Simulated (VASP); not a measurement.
# KCaF3 (Pm-3m) in VASP: a series of runs, part 2 of 2

VASP 6.6.1. Earlier steps stand in the parts before.

## 6. Relaxation of cell and atoms, BLYP+D3(BJ)

This run uses another cell than the first one, of 18.00 Å³/atom, 1.116 times its volume.

Input file INCAR:

```
SYSTEM = KCaF3
PREC = Accurate
ENCUT = 600
EDIFF = 1E-7
ISMEAR = -1
SIGMA = 0.01
LREAL = .FALSE.
LASPH = .TRUE.
NELM = 100
ALGO = Normal
ISIF = 3
LWAVE = .FALSE.
LCHARG = .FALSE.
GGA = B5
ALDAX = 1.0
AGGAX = 1.0
AGGAC = 1.0
ALDAC = 0.0
IVDW = 12
VDW_S6 = 1.0
VDW_S8 = 2.6996
VDW_A1 = 0.4298
VDW_A2 = 4.2359
IBRION = 2
NSW = 80
EDIFFG = -0.05
```

Input file KPOINTS:

```
regular mesh
0
G
  4 4 4
  0 0 0
```

Input file POSCAR:

```
KCaF3
1.0
    4.4817260000      0.0000000000      0.0000000000
    0.0000000000      4.4817260000      0.0000000000
    0.0000000000      0.0000000000      4.4817260000
K Ca F
1 1 3
Direct
    0.5000000000      0.5000000000      0.5000000000
    0.0000000000      0.0000000000      0.0000000000
    0.0000000000      0.5000000000      0.0000000000
    0.0000000000      0.0000000000      0.5000000000
    0.5000000000      0.0000000000      0.0000000000
```

Potentials or basis: VASP PAW PBE potentials, release 64 (K_sv, Ca_sv, F).

The run is started by

```console
> cat potpaw_PBE.64/K_sv/POTCAR potpaw_PBE.64/Ca_sv/POTCAR potpaw_PBE.64/F/POTCAR > POTCAR
> mpirun -np 1 vasp_std > vasp.out
```

Wall time 82 s (1 thread of Intel Xeon 6975P-C, shared host); peak memory 0.23 GiB.

It converged, with:

| Quantity | Value |
| --- | --- |
| Free energy | -26.7065 eV |
| Relaxed volume | 17.54 Å³/atom |
| Relaxed cell | a = 4.443 Å, b = 4.443 Å, c = 4.443 Å, α = 90.00°, β = 90.00°, γ = 90.00° |
| Space group after relaxing (to 0.05 Å) | Pm-3m (No. 221) |
| Energy gained by relaxing | 2.8 meV/atom |
| Ionic steps | 2 |
| Pressure after relaxing | -0.3 GPa |
| Band gap on the k mesh | 6.31 eV, indirect (least direct gap 6.46 eV) |
| Dispersion energy per atom | -0.325 eV |

The path:
| step | energy change (eV) | largest force (eV/Å) | pressure (GPa) | volume (Å³) |
| --- | --- | --- | --- | --- |
| 1 | 0.0000 | 0.0000 | -1.60 | 90.02 |
| 2 | -0.0140 | 0.0000 | -0.34 | 87.70 |

Final structure:
```yaml
crystal:
  lattice:
    - [4.44289, 0.00000, 0.00000]
    - [0.00000, 4.44289, 0.00000]
    - [0.00000, 0.00000, 4.44289]
  atoms:
    - { symbol: K, position: [0.50000, 0.50000, 0.50000] }
    - { symbol: Ca, position: [0.00000, 0.00000, 0.00000] }
    - { symbol: F, position: [0.00000, 0.50000, 0.00000] }
    - { symbol: F, position: [0.00000, 0.00000, 0.50000] }
    - { symbol: F, position: [0.50000, 0.00000, 0.00000] }
```

Levels at points of the mesh, in eV from the valence-band top:
```csv
k point,band 18,band 19,band 20,band 21,band 22,band 23
"(0.00, 0.00, 0.00)",-0.15,-0.15,-0.15,6.31,9.00,9.00
"(0.50, 0.00, 0.00)",-0.52,-0.22,-0.22,8.38,9.06,9.38
"(0.50, 0.50, 0.00)",-0.57,-0.43,-0.01,9.34,9.60,9.60
"(0.50, 0.50, 0.50)",0.00,0.00,0.00,9.81,9.81,9.81
```

Caveat: the PAW data sets were made with another functional, which shifts forces and pressure a little; the relaxation stopped at a loose force limit of 0.05 eV/Å, so its end isn't a converged minimum. A k mesh can miss the band edges.

## 7. Relaxation of cell and atoms, LDA

This run uses another cell than the first one, of 18.00 Å³/atom, 1.116 times its volume.

Input file INCAR:

```
ALGO = Normal
EDIFF = 1E-7
EDIFFG = -0.05
ENCUT = 600
IBRION = 2
ISIF = 3
ISMEAR = -1
LASPH = T
LCHARG = F
LREAL = F
LWAVE = F
NELM = 100
NSW = 80
PREC = Accurate
SIGMA = 0.01
```

Input file KPOINTS:

```
k-points
0
Gamma
  4 4 4
```

POSCAR is that of step 6.

Potentials or basis: VASP PAW LDA potentials, release 64 (K_sv, Ca_sv, F).

The run is started by

```console
> cat potpaw_LDA.64/K_sv/POTCAR potpaw_LDA.64/Ca_sv/POTCAR potpaw_LDA.64/F/POTCAR > POTCAR
> mpirun -np 1 vasp_std > vasp.out
```

Run time: 47 s. Hardware: 1 thread of Intel Xeon 6975P-C, shared host; peak memory 0.2 GiB.

Results (log left out):

```
Free energy                            : -27.7871 eV
Relaxed volume                         : 16.21 Å³/atom
Relaxed cell                           : a = 4.328 Å, b = 4.328 Å, c = 4.328 Å, α = 90.00°, β = 90.00°, γ = 90.00°
Space group after relaxing (to 0.05 Å) : Pm-3m (No. 221)
Energy gained by relaxing              : 32.3 meV/atom
Ionic steps                            : 3
Pressure after relaxing                : -0.1 GPa
Band gap on the k mesh                 : 6.27 eV, indirect (least direct gap 6.37 eV)
```

Step by step:
| step | energy change (eV) | largest force (eV/Å) | pressure (GPa) | volume (Å³) |
| --- | --- | --- | --- | --- |
| 1 | 0.0000 | 0.0000 | -5.18 | 90.02 |
| 2 | -0.1552 | 0.0000 | -1.21 | 82.64 |
| 3 | -0.1615 | 0.0000 | -0.06 | 81.07 |

Final structure:
```xyz
5
Lattice="4.3279 0.0000 0.0000 0.0000 4.3279 0.0000 0.0000 0.0000 4.3279" Properties=species:S:1:pos:R:3 pbc="T T T"
K     2.1640    2.1640    2.1640
Ca    0.0000    0.0000    0.0000
F     0.0000    2.1640    0.0000
F     0.0000    0.0000    2.1640
F     2.1640    0.0000    0.0000
```

Levels at points of the mesh, in eV from the valence-band top:
| k point | band 16 | band 17 | band 18 | band 19 | band 20 | band 21 | band 22 | band 23 | band 24 |
| --- | --- | --- | --- | --- | --- | --- | --- | --- | --- |
| (0.00, 0.00, 0.00) | -0.46 | -0.46 | -0.10 | -0.10 | -0.10 | 6.27 | 9.02 | 9.02 | 9.02 |
| (0.50, 0.00, 0.00) | -0.75 | -0.75 | -0.62 | -0.17 | -0.17 | 8.43 | 9.21 | 9.50 | 10.07 |
| (0.50, 0.50, 0.00) | -0.83 | -0.66 | -0.66 | -0.33 | -0.01 | 9.52 | 9.77 | 9.78 | 9.78 |
| (0.50, 0.50, 0.50) | -1.49 | -1.49 | 0.00 | 0.00 | 0.00 | 9.86 | 9.86 | 9.86 | 10.57 |

Caveat: the relaxation stopped at a loose force limit of 0.05 eV/Å, so its end isn't a converged minimum.

## 8. Summary

```csv
task,level,potentials or basis,cell,cutoff (eV),gap on the mesh (eV),pressure (GPa),relaxed volume (Å³/atom)
single point,LDA,"VASP PAW LDA potentials, release 64 (K_sv, Ca_sv, F)","Pm-3m, 16.13 Å³/atom",520,6.29,0.5,-
single point,PBEsol,"VASP PAW PBE potentials, release 64 (K_sv, Ca_sv, F)","Pm-3m, 17.12 Å³/atom",520,6.24,0.2,-
single point,BLYP+D3(BJ),"VASP PAW PBE potentials, release 64 (K_sv, Ca_sv, F)","Pm-3m, 17.36 Å³/atom",520,6.36,0.2,-
relaxation of cell and atoms,PBEsol,"VASP PAW PBE potentials, release 64 (K_sv, Ca_sv, F)",relaxed,600,6.23,0.0,17.16
relaxation of cell and atoms,BLYP+D3(BJ),"VASP PAW PBE potentials, release 64 (K_sv, Ca_sv, F)",relaxed,600,6.31,-0.3,17.54
relaxation of cell and atoms,LDA,"VASP PAW LDA potentials, release 64 (K_sv, Ca_sv, F)",relaxed,600,6.27,-0.1,16.21
```

Alike in all rows: no spin polarisation; k mesh 4 × 4 × 4; smearing fermi-dirac 0.01 eV.

Caveats: the PAW data sets were made with another functional, which shifts forces and pressure a little (some runs); the relaxation stopped at a loose force limit of 0.05 eV/Å, so its end isn't a converged minimum (some runs).

Absolute energies hang on the potentials; compare differences alone.
